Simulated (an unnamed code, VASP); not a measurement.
# Cross-check of ZrO2 between VASP and the unnamed code, part 2 of 2

Aim: how closely do two programs agree when they are given the same cell, functional and k mesh?  The cell is a member of a volume series, scaled by 0.92 from a relaxed one, so a pressure remains.

VASP 6.6.1 and the unnamed code.

So far: Set-up; the unnamed code: zone-centre phonons, LDA.

## (3) VASP: zone-centre phonons, LDA

Level of this step: LDA; plane waves and PAW (Zr_sv, O) (VASP).

The same cell, functional (in two slightly different forms), mesh and smearing now go to VASP, with its own data sets and cutoff.

Lines of VASP's logs that name or quote its potential files are left out.

The input, INCAR:

```
SYSTEM = ZrO2
PREC = Accurate
ENCUT = 560
EDIFF = 1E-08
NELM = 100
ISMEAR = 0
SIGMA = 0.03
LREAL = .FALSE.
ALGO = Normal
GGA = CA
NBANDS = 30
LASPH = .TRUE.
LORBIT = 11
LWAVE = .FALSE.
LCHARG = .FALSE.
KPAR = 8
IBRION = 6
NFREE = 2
POTIM = 0.015
NSW = 1
ISIF = 2
```

The input, POSCAR:

```
ZrO2
1.0
    3.4771988482      0.0000000000      0.0000000000
    0.0000000000      3.4771988482      0.0000000000
    0.0000000000      0.0000000000      4.9316185799
Zr O
2 4
Direct
    0.0000000000      0.0000000000      0.0000000000
    0.5000000000      0.5000000000      0.5000000000
    0.0000000000      0.5000000000      0.2307589389
    0.0000000000      0.5000000000      0.7307589389
    0.5000000000      0.0000000000      0.2692410611
    0.5000000000      0.0000000000      0.7692410611
```

The input, KPOINTS:

```
Automatic mesh
0
Gamma
6 6 4
0 0 0
```

The projector-augmented-wave data sets are Zr_sv and O (LDA family, release 64).

On the command line:

```console
$ mpirun -np 8 vasp_std
```

Numbers of over 12 decimals in the logs are rounded to 6 here.

The log of the run:

```text
[banner, memory and clock lines left out]
running    8 mpi-ranks, on    1 nodes
 distrk:  each k-point on    1 cores,    8 groups
 distr:  one band on    1 cores,    1 groups

 POSCAR found type information on POSCAR ZrO
 POSCAR found :  2 types and       6 ions
|                                                                             |
|           W    W    AA    RRRRR   N    N  II  N    N   GGGG   !!!           |
|           W    W   A  A   R    R  NN   N  II  NN   N  G    G  !!!           |
|           W    W  A    A  R    R  N N  N  II  N N  N  G       !!!           |
|           W WW W  AAAAAA  RRRRR   N  N N  II  N  N N  G  GGG   !            |
|           WW  WW  A    A  R   R   N   NN  II  N   NN  G    G                |
|           W    W  A    A  R    R  N    N  II  N    N   GGGG   !!!           |
|                                                                             |
|     For optimal performance we recommend to set                             |
|       NCORE = 2 up to number-of-cores-per-socket                            |
|     NCORE specifies how many cores store one orbital (NPAR=cpu/NCORE).      |
|     This setting can greatly improve the performance of VASP for DFT.       |
|     The default, NCORE=1 might be grossly inefficient on modern             |
|     multi-core architectures or massively parallel machines. Do your        |
|     Unfortunately you need to use the default for GW and RPA                |
|     calculations (for HF NCORE is supported but not extensively tested      |
|     yet).                                                                   |
|                                                                             |

 LDA part: xc-table for (Slater(with rela. corr.)+CA(PZ))
 , standard interpolation
 POSCAR, INCAR and KPOINTS ok, starting setup
 FFT: planning ... GRIDC
 FFT: planning ... GRID_SOFT
 FFT: planning ... GRID
 WAVECAR not read
 entering main loop
       N       E                     dE             d eps       ncg     rms          rms(c)
DAV:   1     0.457620163133E+03    0.45762E+03   -0.29061E+04  1800   0.177E+03
DAV:   2    -0.428421217645E+02   -0.50046E+03   -0.47951E+03  2292   0.458E+02
DAV:   3    -0.728922087741E+02   -0.30050E+02   -0.29881E+02  2650   0.107E+02
DAV:   4    -0.744129788240E+02   -0.15208E+01   -0.15193E+01  2616   0.194E+01
DAV:   5    -0.744418092412E+02   -0.28830E-01   -0.28829E-01  2368   0.255E+00    0.438E+01
DAV:   6    -0.625640286073E+02    0.11878E+02   -0.59566E+01  2080   0.502E+01    0.193E+01
DAV:   7    -0.625645065236E+02   -0.47792E-03   -0.38199E+00  2556   0.113E+01    0.105E+01
DAV:   8    -0.624999307498E+02    0.64576E-01   -0.36252E-01  2108   0.439E+00    0.836E-01
DAV:   9    -0.624915895172E+02    0.83412E-02   -0.88296E-02  2270   0.162E+00    0.447E-01
DAV:  10    -0.624909091902E+02    0.68033E-03   -0.15803E-02  2074   0.977E-01    0.276E-01
DAV:  11    -0.624908315110E+02    0.77679E-04   -0.20174E-03  2126   0.345E-01    0.112E-01
DAV:  12    -0.624907852820E+02    0.46229E-04   -0.22100E-04  2116   0.105E-01    0.194E-02
DAV:  13    -0.624907863925E+02   -0.11105E-05   -0.18599E-05  2548   0.294E-02    0.104E-02
DAV:  14    -0.624907863525E+02    0.40050E-07   -0.39854E-07  2310   0.401E-03    0.141E-03
DAV:  15    -0.624907863544E+02   -0.18763E-08   -0.46825E-08  2190   0.104E-03
   1 F= -.62490786E+02 E0= -.62490786E+02  d E =-.397770E-46
[... from here on, the cycles between the ionic steps are left out ...]
   2 F= -.62489505E+02 E0= -.62489505E+02  d E =-.170430E-20
   3 F= -.62489505E+02 E0= -.62489505E+02  d E =-.983624E-14
   4 F= -.62487320E+02 E0= -.62487320E+02  d E =-.163791E-13
   5 F= -.62487320E+02 E0= -.62487320E+02  d E =-.170158E-13
   6 F= -.62489431E+02 E0= -.62489431E+02  d E =-.311482E-13
   7 F= -.62489431E+02 E0= -.62489431E+02  d E =-.310730E-13
   8 F= -.62488707E+02 E0= -.62488707E+02  d E =-.341574E-13
   9 F= -.62488707E+02 E0= -.62488707E+02  d E =-.340418E-13
  10 F= -.62489016E+02 E0= -.62489016E+02  d E =-.265880E-12
 Finite differences progress:
  Degree of freedom:   5/  5
  Displacement:        1/  2
  Total:               9/ 10
 bond charge predicted
       N       E                     dE             d eps       ncg     rms          rms(c)
DAV:   1    -0.624875086495E+02    0.15070E-02   -0.41735E+00  2880   0.114E+01    0.593E-01
DAV:   2    -0.624896217227E+02   -0.21131E-02   -0.45059E-02  3458   0.134E+00    0.414E-01
DAV:   3    -0.624889347059E+02    0.68702E-03   -0.38646E-03  3824   0.466E-01    0.126E-01
DAV:   4    -0.624889471924E+02   -0.12487E-04   -0.57731E-04  3326   0.175E-01    0.401E-02
DAV:   5    -0.624889424510E+02    0.47414E-05   -0.33583E-05  3662   0.447E-02    0.159E-02
DAV:   6    -0.624889410658E+02    0.13852E-05   -0.68704E-06  3502   0.202E-02    0.485E-03
DAV:   7    -0.624889407956E+02    0.27019E-06   -0.10888E-06  3626   0.794E-03    0.172E-03
DAV:   8    -0.624889407774E+02    0.18181E-07   -0.45422E-07  3476   0.456E-03    0.621E-04
DAV:   9    -0.624889407739E+02    0.35552E-08   -0.38352E-08  2790   0.151E-03
  11 F= -.62488941E+02 E0= -.62488941E+02  d E =-.538474E-17
 Finite differences progress:
  Degree of freedom:   5/  5
  Displacement:        2/  2
  Total:              10/ 10
```

OUTCAR, selected parts (step 3):

```text
ion  position               nearest neighbor table
   1  0.000  0.000  0.000-   3 2.08   6 2.08   3 2.08   6 2.08   5 2.19   4 2.19   5 2.19   4 2.19
                             2 3.48   2 3.48   2 3.48   2 3.48   2 3.48   2 3.48   2 3.48   2 3.48
   2  0.500  0.500  0.500-   4 2.08   5 2.08   5 2.08   4 2.08   3 2.19   6 2.19   3 2.19   6 2.19
                             1 3.48   1 3.48   1 3.48   1 3.48   1 3.48   1 3.48   1 3.48   1 3.48
   3  0.000  0.500  0.231-   1 2.08   1 2.08   2 2.19   2 2.19
   4  0.000  0.500  0.731-   2 2.08   2 2.08   1 2.19   1 2.19
   5  0.500  0.000  0.269-   2 2.08   2 2.08   1 2.19   1 2.19
   6  0.500  0.000  0.769-   1 2.08   1 2.08   2 2.19   2 2.19

  LATTYP: Found a simple tetragonal cell.
 ALAT       =     3.4771988482
 C/A-ratio  =     1.4182733848

 Subroutine GETGRP returns: Found 16 space group operations
 (whereof  8 operations were pure point group operations)

The static configuration has the point symmetry D_2d.
 The point group associated with its full space group is D_4h.

 Found     30 irreducible k-points:

   k-points           NKPTS =     30   k-points in BZ     NKDIM =     30   number of bands    NBANDS=     30

   dimension x,y,z NGX =    28 NGY =   28 NGZ =   40
   dimension x,y,z NGXF=    56 NGYF=   56 NGZF=   80

   ENCUT  =  560.0 eV  41.16 Ry    6.42 a.u.   6.71  6.71  9.52*2*pi/ulx,y,z

   NELECT =      48.0000    total number of electrons

 k-points in reciprocal lattice and weights: Automatic mesh
   0.00000000  0.00000000  0.00000000       0.007
   0.16666667  0.00000000  0.00000000       0.028
   0.33333333  0.00000000  0.00000000       0.028
   0.50000000  0.00000000  0.00000000       0.014
   0.16666667  0.16666667  0.00000000       0.028
   0.33333333  0.16666667  0.00000000       0.056
   0.50000000  0.16666667  0.00000000       0.028
   0.33333333  0.33333333  0.00000000       0.028
   0.50000000  0.33333333  0.00000000       0.028
[...]
0.50000000  0.33333333  0.50000000       0.028
   0.50000000  0.50000000  0.50000000       0.007

 average (electrostatic) potential at core
       1 -73.8339       2 -73.8768       3 -66.5973       4 -66.5918       5 -66.5948
       6 -66.5851

 E-fermi :   8.1047

 k-point     1 :       0.0000    0.0000    0.0000
  band No.  band energies     occupation
    ...
     20       6.4232      2.00000
     21       7.4958      2.00000
     22       7.5166      2.00000
     23       7.5319      2.00000
     24       7.8279      2.00000
     25      11.6481      0.00000
     26      11.9637      0.00000
     27      12.1947      0.00000
     28      13.3389      0.00000
     29      14.9998      0.00000
    ...

 k-point     2 :       0.1667    0.0000    0.0000
  band No.  band energies     occupation
    ...
     20       6.5292      2.00000
     21       6.9159      2.00000
     22       6.9244      2.00000
     23       7.5965      2.00000
     24       7.8195      2.00000
     25      12.1211      0.00000
     26      12.1882      0.00000
     27      12.4129      0.00000
     28      13.3431      0.00000
     29      15.1197      0.00000
    ...

 k-point     3 :       0.3333    0.0000    0.0000
  band No.  band energies     occupation
    ...
     20       5.7189      2.00000
     21       5.9372      2.00000
     22       6.9803      2.00000
     23       7.3968      2.00000
     24       7.6695      2.00000
     25      12.2723      0.00000
     26      12.3886      0.00000
     27      12.9508      0.00000
     28      13.3592      0.00000
     29      15.3664      0.00000
    ...

[...]
0.00000      1.73860      1.12302         0.000000      0.000000      0.243904
      0.00000      1.73860      3.60382         0.000000      0.000000     -0.185126
      1.73860      0.00000      1.32779         0.000000      0.000000      0.043116
      1.73860      0.00000      3.79360         0.000000      0.000000     -0.017266
 -----------------------------------------------------------------------------------
    total drift:                                0.000000      0.000000      0.000078

  FREE ENERGIE OF THE ION-ELECTRON SYSTEM (eV)
  ---------------------------------------------------
  free  energy   TOTEN  =       -62.4889407739 eV

  energy  without entropy=      -62.4889407739  energy(sigma->0) =      -62.48894077

 Eigenvectors and eigenvalues of the dynamical matrix
 ----------------------------------------------------

   1 f  =   22.336537 THz   140.344602 2PiTHz  745.066679 cm-1    92.376453 meV
             X         Y         Z           dx          dy          dz
      0.000000  0.000000  0.000000     0.000000   -0.000000    0.000000
      1.738599  1.738599  2.465809     0.000000   -0.000000    0.000000
      0.000000  1.738599  1.138015     0.000000    0.000000   -0.500000
      0.000000  1.738599  3.603824    -0.000000   -0.000000    0.500000
      1.738599  0.000000  1.327794    -0.000000   -0.000000   -0.500000
      1.738599  0.000000  3.793604     0.000000    0.000000    0.500000

   2 f  =   20.444793 THz   128.458425 2PiTHz  681.964898 cm-1    84.552833 meV
             X         Y         Z           dx          dy          dz
      0.000000  0.000000  0.000000     0.069311   -0.032784   -0.000000
      1.738599  1.738599  2.465809    -0.069311    0.032784   -0.000000
      0.000000  1.738599  1.138015    -0.062492    0.299107   -0.000000
      0.000000  1.738599  3.603824     0.632358   -0.029559   -0.000000
      1.738599  0.000000  1.327794     0.062492   -0.299107   -0.000000
      1.738599  0.000000  3.793604    -0.632358    0.029559    0.000000

   3 f  =   20.444793 THz   128.458425 2PiTHz  681.964898 cm-1    84.552833 meV
             X         Y         Z           dx          dy          dz
      0.000000  0.000000  0.000000    -0.032784   -0.069311   -0.000000
      1.738599  1.738599  2.465809     0.032784    0.069311   -0.000000
      0.000000  1.738599  1.138015     0.029559    0.632358   -0.000000
      0.000000  1.738599  3.603824    -0.299107   -0.062492   -0.000000
      1.738599  0.000000  1.327794    -0.029559   -0.632358    0.000000
      1.738599  0.000000  3.793604     0.299107    0.062492   -0.000000

   4 f  =   19.463683 THz   122.293927 2PiTHz  649.238579 cm-1    80.495288 meV
             X         Y         Z           dx          dy          dz
      0.000000  0.000000  0.000000     0.000000   -0.000000    0.087743
      1.738599  1.738599  2.465809    -0.000000    0.000000   -0.087743
      0.000000  1.738599  1.138015    -0.000000    0.000000   -0.496136
      0.000000  1.738599  3.603824     0.000000    0.000000    0.496136
      1.738599  0.000000  1.327794     0.000000   -0.000000    0.496136
      1.738599  0.000000  3.793604    -0.000000   -0.000000   -0.496136

   5 f  =   17.333500 THz   108.909590 2PiTHz  578.183312 cm-1    71.685562 meV
             X         Y         Z           dx          dy          dz
      0.000000  0.000000  0.000000    -0.028730    0.001649    0.000000
      1.738599  1.738599  2.465809     0.028730   -0.001649   -0.000000
      0.000000  1.738599  1.138015    -0.702243   -0.003801   -0.000000
      0.000000  1.738599  3.603824    -0.066250   -0.040295   -0.000000
      1.738599  0.000000  1.327794     0.702243    0.003801   -0.000000
      1.738599  0.000000  3.793604     0.066250    0.040295   -0.000000

   6 f  =   17.333500 THz   108.909590 2PiTHz  578.183312 cm-1    71.685562 meV
             X         Y         Z           dx          dy          dz
      0.000000  0.000000  0.000000     0.001649    0.028730    0.000000
      1.738599  1.738599  2.465809    -0.001649   -0.028730    0.000000
      0.000000  1.738599  1.138015     0.040295   -0.066250    0.000000
      0.000000  1.738599  3.603824     0.003801   -0.702243    0.000000
      1.738599  0.000000  1.327794    -0.040295    0.066250    0.000000
      1.738599  0.000000  3.793604    -0.003801    0.702243   -0.000000

   7 f  =   13.244821 THz    83.219667 2PiTHz  441.799686 cm-1    54.776155 meV
             X         Y         Z           dx          dy          dz
      0.000000  0.000000  0.000000     0.038225    0.219402   -0.000000
      1.738599  1.738599  2.465809     0.038225    0.219402   -0.000000
      0.000000  1.738599  1.138015     0.021894   -0.649107   -0.000000
      0.000000  1.738599  3.603824    -0.113091    0.125667   -0.000000
      1.738599  0.000000  1.327794     0.021894   -0.649107   -0.000000
      1.738599  0.000000  3.793604    -0.113091    0.125667   -0.000000

   8 f  =   13.244821 THz    83.219667 2PiTHz  441.799686 cm-1    54.776155 meV
             X         Y         Z           dx          dy          dz
      0.000000  0.000000  0.000000     0.219402   -0.038225    0.000000
      1.738599  1.738599  2.465809     0.219402   -0.038225   -0.000000
      0.000000  1.738599  1.138015     0.125667    0.113091   -0.000000
      0.000000  1.738599  3.603824    -0.649107   -0.021894   -0.000000
      1.738599  0.000000  1.327794     0.125667    0.113091   -0.000000
      1.738599  0.000000  3.793604    -0.649107   -0.021894   -0.000000

   9 f  =   11.453238 THz    71.962816 2PiTHz  382.038892 cm-1    47.366764 meV
             X         Y         Z           dx          dy          dz
      0.000000  0.000000  0.000000     0.000000   -0.000000   -0.701642
      1.738599  1.738599  2.465809     0.000000   -0.000000    0.701642
      0.000000  1.738599  1.138015    -0.000000   -0.000000   -0.062043
      0.000000  1.738599  3.603824    -0.000000    0.000000    0.062043
      1.738599  0.000000  1.327794    -0.000000   -0.000000    0.062043
      1.738599  0.000000  3.793604    -0.000000    0.000000   -0.062043

  10 f  =   10.762317 THz    67.621632 2PiTHz  358.992253 cm-1    44.509347 meV
             X         Y         Z           dx          dy          dz
      0.000000  0.000000  0.000000     0.000000   -0.000000   -0.360330
      1.738599  1.738599  2.465809     0.000000   -0.000000   -0.360330
      0.000000  1.738599  1.138015    -0.000000    0.000000    0.430211
      0.000000  1.738599  3.603824    -0.000000    0.000000    0.430211
      1.738599  0.000000  1.327794    -0.000000    0.000000    0.430211
      1.738599  0.000000  3.793604    -0.000000   -0.000000    0.430211

  11 f  =    8.519937 THz    53.532345 2PiTHz  284.194521 cm-1    35.235614 meV
             X         Y         Z           dx          dy          dz
      0.000000  0.000000  0.000000     0.010413   -0.283538   -0.000000
      1.738599  1.738599  2.465809     0.010413   -0.283538   -0.000000
      0.000000  1.738599  1.138015    -0.023746    0.029341    0.000000
      0.000000  1.738599  3.603824    -0.001078    0.646585    0.000000
      1.738599  0.000000  1.327794    -0.023746    0.029341   -0.000000
      1.738599  0.000000  3.793604    -0.001078    0.646585   -0.000000

  12 f  =    8.519937 THz    53.532345 2PiTHz  284.194521 cm-1    35.235614 meV
             X         Y         Z           dx          dy          dz
      0.000000  0.000000  0.000000    -0.283538   -0.010413   -0.000000
      1.738599  1.738599  2.465809    -0.283538   -0.010413    0.000000
      0.000000  1.738599  1.138015     0.646585    0.001078   -0.000000
      0.000000  1.738599  3.603824     0.029341    0.023746    0.000000
      1.738599  0.000000  1.327794     0.646585    0.001078    0.000000
      1.738599  0.000000  3.793604     0.029341    0.023746    0.000000

  13 f  =    5.188585 THz    32.600840 2PiTHz  173.072562 cm-1    21.458253 meV
             X         Y         Z           dx          dy          dz
      0.000000  0.000000  0.000000     0.694833   -0.102467    0.000000
      1.738599  1.738599  2.465809    -0.694833    0.102467    0.000000
      0.000000  1.738599  1.138015    -0.021046   -0.011538    0.000000
      0.000000  1.738599  3.603824    -0.078239   -0.003104    0.000000
      1.738599  0.000000  1.327794     0.021046    0.011538   -0.000000
      1.738599  0.000000  3.793604     0.078239    0.003104   -0.000000
    [... 42 further lines ...]
      0.000000  1.738599  3.603824    -0.037151    0.252410    0.000000
      1.738599  0.000000  1.327794    -0.037175    0.252246    0.000000
      1.738599  0.000000  3.793604    -0.037151    0.252410    0.000000

 ELASTIC MODULI CONTR FROM IONIC RELAXATION (kBar)
 Direction    XX          YY          ZZ          XY          YZ          ZX
 --------------------------------------------------------------------------------
 XX        -855.1462    510.8170   -443.6433      0.0000     -0.0000     -0.0000
 YY         510.8170   -855.1462   -443.6433      0.0000      0.0000     -0.0000
 ZZ        -443.6433   -443.6433  -1143.2047      0.0000     -0.0000     -0.0000
 XY           0.0000      0.0000      0.0000      0.0000      0.0000      0.0000
 YZ          -0.0000      0.0000     -0.0000      0.0000   -701.3663     -0.0000
 ZX          -0.0000     -0.0000     -0.0000      0.0000     -0.0000   -701.3665
 --------------------------------------------------------------------------------

 total charge
# of ion       s       p       d       tot
------------------------------------------
    1        2.195   6.088   1.492   9.775
    2        2.195   6.088   1.492   9.775
    3        1.557   3.581   0.000   5.138
    4        1.557   3.581   0.000   5.138
    5        1.557   3.581   0.000   5.138
    6        1.557   3.581   0.000   5.138
--------------------------------------------------
tot         10.619  26.499   2.985  40.103

[... 1 further part left out ...]
```

CONTCAR:

```
ZrO2
   1.00000000000000
     3.4771988482000000    0.0000000000000000    0.0000000000000000
     0.0000000000000000    3.4771988482000000    0.0000000000000000
     0.0000000000000000    0.0000000000000000    4.9316185799000003
  Zr              O
     2     4
Direct
     0.0000000000000000    0.0000000000000000    0.0000000000000000
     0.5000000000000000    0.5000000000000000    0.5000000000000000
     0.0000000000000000    0.5000000000000000    0.2277173411452341
     0.0000000000000000    0.5000000000000000    0.7307589389000029
     0.5000000000000000    0.0000000000000000    0.2692410610999971
     0.5000000000000000    0.0000000000000000    0.7692410610999971
```

## (4) Side by side

Known differences besides the PAW data sets themselves: the two LDA forms differ slightly; the cutoff is 420 eV in the unnamed code and 560 eV in VASP; the unnamed code makes its cores anew for this functional, VASP keeps those of its LDA data sets; VASP uses finite displacements, the unnamed code perturbation theory. Total energies have different zeros and are not compared.

Compared:

```csv
quantity,unnamed code,VASP,difference
mode 4 (cm⁻¹),147.6,157.4,-6.19 %
mode 5 to 6 (cm⁻¹),170.3,173.1,-1.59 %
mode 7 to 8 (cm⁻¹),281.9,284.2,-0.82 %
mode 9 (cm⁻¹),354.2,359.0,-1.34 %
mode 10 (cm⁻¹),380.8,382.0,-0.32 %
mode 11 to 12 (cm⁻¹),435.9,441.8,-1.33 %
mode 13 to 14 (cm⁻¹),576.4,578.2,-0.31 %
mode 15 (cm⁻¹),646.0,649.2,-0.50 %
mode 16 to 17 (cm⁻¹),677.8,682.0,-0.62 %
mode 18 (cm⁻¹),742.7,745.1,-0.32 %
```

## (5) Summary of results

```yaml
difference_in_mode_4_zone_centre_phonons_lda_volume_scaled_by_0p92: -6.2 %
```

What this shows: The difference in mode 4 is -6.2 % (zone-centre phonons, LDA), beyond the 3 % picked in this series as the mark of a large difference. Differences of this kind measure data sets and numerical settings, not the functional's error against experiment.

[Lines on the potential files, build, host, timing and source positions are cut from VASP's logs without a mark.]

[Logs are printed without paths, hosts, clocks, repeated set-up lines and the standing remarks that a program may print on its own settings, such as how far it seeks lower states.]

[Hosts, paths, dates, database ids (printed as entryN), source tags and the programs' standing remarks are cut or masked in the printed files.]
